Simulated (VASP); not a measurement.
## ZnS: energy above the lowest point against volume scale, fitted and tested on a withheld row

The database entry behind the starting cell differs from later determinations by our own check (about 0.1 % short), so it need not match the best structure at ambient conditions.

System: ZnS, 1 Zn and 1 S in the cell, space group F-43m. From the study “ZnS with optB86b-vdW: from relaxation to properties”.

Method: optB86b-vdW; plane waves and PAW (Zn, S) (VASP 6.6.1). Settings shared by all rows: PAW datasets (Zn, S), PAW release PBE 64, 7×7×7 k-mesh, ENCUT 400 eV, ISMEAR 0, SIGMA 0.05 eV. Semilocal functionals usually underestimate gaps. No search among competing phases was made, and a listed structure need not be the one stable at ambient conditions. All values are for a static lattice at zero temperature.

Results; the value marked ? is withheld:

| volume scale | energy above the lowest point (meV/atom) |
| --- | --- |
| 0.94 | 21.18 |
| 0.96 | 9.72 |
| 0.98 | ? |
| 1 | 0.00 |
| 1.02 | 1.01 |
| 1.04 | 5.13 |
| 1.06 | 12.39 |

Q: Fit the rows given and predict the energy above the lowest point at volume scale = 0.98.

**Law.** Energy against volume follows the Birch–Murnaghan form, which is a polynomial in the Eulerian strain: third order, a cubic in t = (V/1)^(−2/3) − 1. In symbols, E = c0 + c1 t + c2 t² + c3 t³, with energy above the lowest point in meV/atom.

**Fit.** Least squares on 6 rows gives c0 = 0.037333, c1 = 65.277, c2 = 10290 and c3 = 1966.33.

```
volume scale          t  computed     fit  computed − fit
        0.94   0.042113     21.18  21.182          -0.002
        0.96   0.027588      9.72   9.711           0.009
           1          0      0.00   0.037          -0.037
        1.02  -0.013115      1.01   0.947           0.063
        1.04  -0.025808      5.13   5.173          -0.043
        1.06  -0.038101     12.39  12.379           0.011
```

The slope vanishes at t = -0.003175, so the minimum lies at V = 1 × (1 + t)^(−3/2) = 1.005.

**Prediction.** At volume scale = 0.98, t = 0.01356, so the law predicts 2.819 meV/atom. The computed value is 2.78 meV/atom, 0.039 below the prediction. The row lies between fitted rows, so this is an interpolation. The miss is about equal to the rms residual of the fit, 0.035.

Wall times in the study that this comes from, which may hold more runs than are used here (VASP, SCF, optB86b-vdW, ZnS, 2 atoms, k-mesh 7×7×7, cutoff 400 eV): 6 runs, 24 to 38 s each, on 2 MPI ranks of AMD EPYC 7R43 (Zen 3), shared host.

[Lines on the potential files, build, host, timing and source positions are cut from VASP's logs without a mark.]

[Logs are printed without paths, hosts, clocks, repeated set-up lines and the standing remarks that a program may print on its own settings, such as how far it seeks lower states.]

[Hosts, paths, dates, database ids (printed as entryN), source tags and the programs' standing remarks are cut or masked in the printed files.]

[A measured line is paired with the nearest computed mode of its activity, which favours agreement.]

[In band tables of VASP the shares of atoms and orbitals are scaled to a sum of 1 inside the atoms' spheres.]
